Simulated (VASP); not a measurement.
# EuFe2P2 (I4/mmm) in VASP: single point with PBEsol+U

Aim: the single point of EuFe2P2 with PBEsol+U.

Everything below comes from runs of VASP 6.6.1. Logs are shortened: lines on timing, memory, paths and dates and some standing lists are left out, and cuts for length are marked.

### Step 1. The cell of the first run

It takes space group I4/mmm (No. 139, tetragonal). The conventional cell has a = 3.776 Å, b = 3.776 Å, c = 10.802 Å, α = 90.00°, β = 90.00°, γ = 90.00°. Within 4.1 Å of Eu (site symmetry 4/mmm) lie 10 P at 3.13 to 3.77 Å and 8 Fe at 3.30 Å and 4 Eu at 3.78 Å. Fe (site symmetry -4m2) has 4 P at 2.17 Å and 4 Fe at 2.67 Å within 2.9 Å. Within 2.9 Å of P (site symmetry 4mm) lie 4 Fe at 2.17 Å.

### Step 2. Single point, PBEsol+U, collinear spin

Contents of INCAR:

```
ALGO = Normal
EDIFF = 1E-7
ENCUT = 520
GGA = PS
ISIF = 2
ISMEAR = -1
ISPIN = 2
LASPH = T
LCHARG = T
LDAU = T
LDAUJ = 0 0 0
LDAUL = 3 -1 -1
LDAUPRINT = 1
LDAUTYPE = 2
LDAUU = 6 0 0
LELF = T
LMAXMIX = 6
LORBIT = 11
LREAL = F
LVHAR = T
LWAVE = F
MAGMOM = 7.56 -0.05 -0.05 -0.02 -0.02
NBANDS = 34
NELM = 150
PREC = Accurate
SIGMA = 0.1
```

Contents of KPOINTS:

```
k-points
0
Gamma
  8 8 8
```

Contents of POSCAR:

```
EuFe2P2
1.0
    0.0000000000     -3.7759723260      0.0000000000
    3.7759723260      0.0000000000      0.0000000000
   -1.8879861630      1.8879861630      5.4011464990
Eu Fe P
1 2 2
Direct
    0.0000000000      0.0000000000      0.0000000000
    0.7500000000      0.2500000000      0.5000000000
    0.2500000000      0.7500000000      0.5000000000
    0.6506911700      0.6506911700      0.3013823400
    0.3493088300      0.3493088300      0.6986176600
```

Potentials or basis: VASP PAW PBE potentials, release 64 (Eu, Fe, P).

Command:

```console
$ cat potpaw_PBE.64/Eu/POTCAR potpaw_PBE.64/Fe/POTCAR potpaw_PBE.64/P/POTCAR > POTCAR
$ mpirun -np 1 vasp_std > vasp.out
```

OUTCAR:

```text
EDIFF = 1E-7
   ENCUT = 520
   GGA = PS
   ISIF = 2
   ISMEAR = -1
   ISPIN = 2
   LASPH = T
   LORBIT = 11
   LREAL = F
   NELM = 150
   PREC = Accurate

 ion  position               nearest neighbor table
   1  0.000  0.000  0.000-   4 3.13   4 3.13   4 3.13   5 3.13   5 3.13   5 3.13   4 3.13   5 3.13
                             2 3.30   2 3.30   3 3.30   2 3.30   2 3.30   3 3.30   3 3.30   3 3.30
   2  0.750  0.250  0.500-   5 2.17   4 2.17   5 2.17   4 2.17   3 2.67   3 2.67   3 2.67   3 2.67
                             1 3.30   1 3.30   1 3.30   1 3.30
   3  0.250  0.750  0.500-   5 2.17   4 2.17   5 2.17   4 2.17   2 2.67   2 2.67   2 2.67   2 2.67
                             1 3.30   1 3.30   1 3.30   1 3.30
   4  0.651  0.651  0.301-   3 2.17   2 2.17   2 2.17   3 2.17   1 3.13   1 3.13   1 3.13   1 3.13

   5  0.349  0.349  0.699-   2 2.17   3 2.17   3 2.17   2 2.17   1 3.13   1 3.13   1 3.13   1 3.13

  LATTYP: Found a body centered tetragonal cell.
 ALAT       =     3.7759723260
 C/A-ratio  =     2.8607977139

  Lattice vectors:

 A1 = (  -1.8879861630,  -1.8879861630,  -5.4011464990)
 A2 = (   1.8879861630,   1.8879861630,  -5.4011464990)
 A3 = (   1.8879861630,  -1.8879861630,   5.4011464990)

Analysis of symmetry for initial positions (statically):
=====================================================================
 Subroutine PRICEL returns:
 Original cell was already a primitive cell.

 Routine SETGRP: Setting up the symmetry group for a
 body centered tetragonal supercell.

 Subroutine GETGRP returns: Found 16 space group operations
 (whereof 16 operations were pure point group operations)
 out of a pool of 16 trial point group operations.

The static configuration has the point symmetry D_4h.

Analysis of symmetry for dynamics (positions and initial velocities):
=====================================================================
 Subroutine PRICEL returns:
 Original cell was already a primitive cell.

 Routine SETGRP: Setting up the symmetry group for a
 body centered tetragonal supercell.

 Subroutine GETGRP returns: Found 16 space group operations
 (whereof 16 operations were pure point group operations)
 out of a pool of 16 trial point group operations.

The dynamic configuration has the point symmetry D_4h.

Analysis of structural, dynamic, and magnetic symmetry:
=====================================================================
 Subroutine PRICEL returns:
 Original cell was already a primitive cell.

 Routine SETGRP: Setting up the symmetry group for a
 body centered tetragonal supercell.

 Subroutine GETGRP returns: Found 16 space group operations
 (whereof 16 operations were pure point group operations)
 out of a pool of 16 trial point group operations.

The overall configuration has the point symmetry D_4h.

 Subroutine INISYM returns: Found 16 space group operations
 (whereof 16 operations are pure point group operations),
 and found     1 'primitive' translations

[... 149 lines left out ...]
  0.0036 -0.0000  0.9665  0.0000  0.0000 -0.0000 -0.0000
  0.0000  0.0000  0.0000  0.9746 -0.0000 -0.0000 -0.0000
  0.0000  0.0000  0.0000 -0.0000  0.9665 -0.0000 -0.0036
 -0.0000 -0.0000 -0.0000 -0.0000 -0.0000  0.9629  0.0000
  0.0000 -0.0000 -0.0000 -0.0000 -0.0036  0.0000  0.9683

spin component  2

  0.0011  0.0000 -0.0002 -0.0000 -0.0000  0.0000  0.0000
  0.0000  0.0028  0.0000 -0.0000 -0.0000  0.0000 -0.0000
 -0.0002  0.0000  0.0017 -0.0000 -0.0000  0.0000  0.0000
 -0.0000 -0.0000 -0.0000  0.0017  0.0000 -0.0000  0.0000
 -0.0000 -0.0000 -0.0000  0.0000  0.0017  0.0000  0.0002
  0.0000  0.0000  0.0000 -0.0000  0.0000  0.0017  0.0000
  0.0000 -0.0000  0.0000  0.0000  0.0002  0.0000  0.0011

 occupancies and eigenvectors

  o =  0.0010  v =  0.0000  0.0000  0.0000  0.0000  0.0000  0.0000  0.0000 -0.0004 -0.0000 -0.0002  0.0000 -0.3573  0.0000  0.9340      0.0000  0.0000  0.0000  0.0000  0.0000  0.0000  0.0000  0.0000  0.0000  0.0000  0.0000  0.0000  0.0000  0.0000
  o =  0.0010  v =  0.0000  0.0000  0.0000  0.0000  0.0000  0.0000  0.0000  0.9340 -0.0000  0.3573  0.0000 -0.0002 -0.0000  0.0004      0.0000  0.0000  0.0000  0.0000  0.0000  0.0000  0.0000  0.0000  0.0000  0.0000  0.0000  0.0000  0.0000  0.0000
  o =  0.0017  v =  0.0000  0.0000  0.0000  0.0000  0.0000  0.0000  0.0000  0.0000 -0.0000 -0.0000  0.0000 -0.0000  1.0000 -0.0000      0.0000  0.0000  0.0000  0.0000  0.0000  0.0000  0.0000  0.0000  0.0000  0.0000  0.0000  0.0000  0.0000  0.0000
  o =  0.0017  v =  0.0000  0.0000  0.0000  0.0000  0.0000  0.0000  0.0000  0.0000 -0.0000  0.0000 -1.0000  0.0000  0.0000  0.0000      0.0000  0.0000  0.0000  0.0000  0.0000  0.0000  0.0000  0.0000  0.0000  0.0000  0.0000  0.0000  0.0000  0.0000
  o =  0.0018  v =  0.0000  0.0000  0.0000  0.0000  0.0000  0.0000  0.0000  0.3573  0.0000 -0.9340 -0.0000  0.0004 -0.0000  0.0002      0.0000  0.0000  0.0000  0.0000  0.0000  0.0000  0.0000  0.0000  0.0000  0.0000  0.0000  0.0000  0.0000  0.0000
  o =  0.0018  v =  0.0000  0.0000  0.0000  0.0000  0.0000  0.0000  0.0000 -0.0002  0.0000  0.0004  0.0000  0.9340  0.0000  0.3573      0.0000  0.0000  0.0000  0.0000  0.0000  0.0000  0.0000  0.0000  0.0000  0.0000  0.0000  0.0000  0.0000  0.0000
  o =  0.0028  v =  0.0000  0.0000  0.0000  0.0000  0.0000  0.0000  0.0000  0.0000 -1.0000 -0.0000  0.0000  0.0000 -0.0000  0.0000      0.0000  0.0000  0.0000  0.0000  0.0000  0.0000  0.0000  0.0000  0.0000  0.0000  0.0000  0.0000  0.0000  0.0000
  o =  0.9479  v =  0.0000  1.0000 -0.0000 -0.0000  0.0000 -0.0000  0.0000  0.0000  0.0000  0.0000  0.0000  0.0000  0.0000  0.0000      0.0000  0.0000  0.0000  0.0000  0.0000  0.0000  0.0000  0.0000  0.0000  0.0000  0.0000  0.0000  0.0000  0.0000
  o =  0.9629  v =  0.0000  0.0000  0.0000 -0.0000 -0.0000  1.0000 -0.0000  0.0000  0.0000  0.0000  0.0000  0.0000  0.0000  0.0000      0.0000  0.0000  0.0000  0.0000  0.0000  0.0000  0.0000  0.0000  0.0000  0.0000  0.0000  0.0000  0.0000  0.0000
  o =  0.9637  v =  0.6151  0.0000 -0.7885 -0.0000 -0.0000  0.0000 -0.0000  0.0000  0.0000  0.0000  0.0000  0.0000  0.0000  0.0000      0.0000  0.0000  0.0000  0.0000  0.0000  0.0000  0.0000  0.0000  0.0000  0.0000  0.0000  0.0000  0.0000  0.0000
  o =  0.9637  v =  0.0000  0.0000  0.0000 -0.0000 -0.7885 -0.0000 -0.6151  0.0000  0.0000  0.0000  0.0000  0.0000  0.0000  0.0000      0.0000  0.0000  0.0000  0.0000  0.0000  0.0000  0.0000  0.0000  0.0000  0.0000  0.0000  0.0000  0.0000  0.0000
  o =  0.9711  v = -0.7885  0.0000 -0.6151 -0.0000 -0.0000  0.0000 -0.0000  0.0000  0.0000  0.0000  0.0000  0.0000  0.0000  0.0000      0.0000  0.0000  0.0000  0.0000  0.0000  0.0000  0.0000  0.0000  0.0000  0.0000  0.0000  0.0000  0.0000  0.0000
  o =  0.9711  v =  0.0000 -0.0000  0.0000 -0.0000 -0.6151 -0.0000  0.7885  0.0000  0.0000  0.0000  0.0000  0.0000  0.0000  0.0000      0.0000  0.0000  0.0000  0.0000  0.0000  0.0000  0.0000  0.0000  0.0000  0.0000  0.0000  0.0000  0.0000  0.0000
  o =  0.9746  v =  0.0000  0.0000 -0.0000  1.0000 -0.0000  0.0000  0.0000  0.0000  0.0000  0.0000  0.0000  0.0000  0.0000  0.0000      0.0000  0.0000  0.0000  0.0000  0.0000  0.0000  0.0000  0.0000  0.0000  0.0000  0.0000  0.0000  0.0000  0.0000

 number of electron      42.9999989 magnetization       6.9438508

 Free energy of the ion-electron system (eV)
  ---------------------------------------------------
  ext. energy  EPLUGINS =         0.00000000
  ---------------------------------------------------
  free energy    TOTEN  =       -45.14693642 eV

  energy without entropy =      -45.05966055  energy(sigma->0) =      -45.10329849

 E-fermi :   6.4381     XC(G=0): -11.7768

 val. band max:        6.4379007112   @ k =   0.5000   0.3750   0.0000
 cond. band min:       6.4533639415   @ k =  -0.3750   0.5000   0.1250
 fundamental gap:      0.0154632303
 Fermi energy:         6.4380943612

 spin component 1

 k-point     1 :       0.0000    0.0000    0.0000
  band No.  band energies     occupation
      1     -33.5872      1.00000
      2     -12.5841      1.00000
      3     -12.4460      1.00000
      4     -12.4460      1.00000
      5      -6.4392      1.00000
      6      -3.9007      1.00000
[... 1721 lines left out ...]
     32      15.1518      0.00000
     33      15.3083      0.00000

 [... further k-points ...]

 [bands above 33 left out]

------------------------ aborting loop because EDIFF is reached ----------------------------------------

  FORCE on cell =-STRESS in cart. coord.  units (eV):
  Direction    XX          YY          ZZ          XY          YZ          ZX
  --------------------------------------------------------------------------------------
  -------------------------------------------------------------------------------------
  Total       -0.2237607     -0.2237607     -0.2184186      0.0000000     -0.0000000     -0.0000000
  in kB       -4.6553341     -4.6553341     -4.5441908      0.0000000     -0.0000000     -0.0000000
  external PRESSURE =      -4.6182863 kB  Pullay stress =       0.0000000 kB

 VOLUME and BASIS-vectors are now :
 -----------------------------------------------------------------------------
  energy-cutoff  :      520.00
  volume of cell :       77.01
      direct lattice vectors                 reciprocal lattice vectors
     0.000000000 -3.775972326  0.000000000     0.000000000 -0.264832449  0.092572938
     3.775972326  0.000000000  0.000000000     0.264832449  0.000000000  0.092572938
    -1.887986163  1.887986163  5.401146499     0.000000000  0.000000000  0.185145876

 POSITION                                       TOTAL-FORCE (eV/Angst)
 -----------------------------------------------------------------------------------
      0.00000      0.00000      0.00000        -0.000000     -0.000000      0.000000
      0.00000     -1.88799      2.70057        -0.000000     -0.000000      0.000000
      1.88799      0.00000      2.70057         0.000000      0.000000      0.000000
      1.88799     -1.88799      1.62781        -0.000000     -0.000000     -0.235810
      0.00000      0.00000      3.77334        -0.000000     -0.000000      0.235810
 -----------------------------------------------------------------------------------
    total drift:                               -0.000000     -0.000000      0.000000

  FREE ENERGIE OF THE ION-ELECTRON SYSTEM (eV)
  ---------------------------------------------------
  free  energy   TOTEN  =       -45.1469364212 eV

  energy  without entropy=      -45.0596605542  energy(sigma->0) =      -45.10329849

 total charge

# of ion       s       p       d       f       tot
--------------------------------------------------
    1        2.027   5.742   0.350   6.758  14.878
    2        0.469   0.643   6.620   0.000   7.732
    3        0.469   0.643   6.620   0.000   7.732
    4        1.023   1.495   0.000   0.000   2.518
    5        1.023   1.495   0.000   0.000   2.518
--------------------------------------------------
tot          5.011  10.017  13.591   6.758  35.377

 magnetization (x)

# of ion       s       p       d       f       tot
--------------------------------------------------
    1       -0.011  -0.098   0.074   6.736   6.700
    2       -0.003   0.002  -0.045   0.000  -0.046
    3       -0.003   0.002  -0.045   0.000  -0.046
    4       -0.006  -0.017   0.000   0.000  -0.023
    5       -0.006  -0.017   0.000   0.000  -0.023
--------------------------------------------------
tot         -0.030  -0.128  -0.016   6.736   6.562
```

Run time: 17 min. Hardware: 1 thread of Intel Xeon Platinum 8259CL at 2.50GHz (Skylake/Cascade Lake), shared host; peak memory 0.41 GiB.

Results:

- Free energy: -45.1469 eV
- Pressure: -0.5 GPa
- Largest force: 0.236 eV/Å
- Net moment: 6.94 μB per cell
- Site moments: Eu +6.70; Fe -0.05; P -0.02 μB
- Valence electrons inside the program's atomic spheres: Eu 14.88; Fe 7.73; P 2.52

Forces on the atoms (eV/Å):
```
Eu   0.000  0.000  0.000
Fe   0.000  0.000  0.000
Fe   0.000  0.000  0.000
P    0.000  0.000 -0.236
P    0.000  0.000  0.236
```

Eigenvalues of the final occupation matrices:
```tsv
site	spin	trace	eigenvalues
site 1 f	1	6.76	0.95 0.96 0.96 0.96 0.97 0.97 0.97
site 1 f	2	0.01	0.00 0.00 0.00 0.00 0.00 0.00 0.00
```

Caveat: the PAW data sets were made with another functional, which shifts forces and pressure a little; spin-orbit coupling is left out, which moves the levels of the heavy elements.
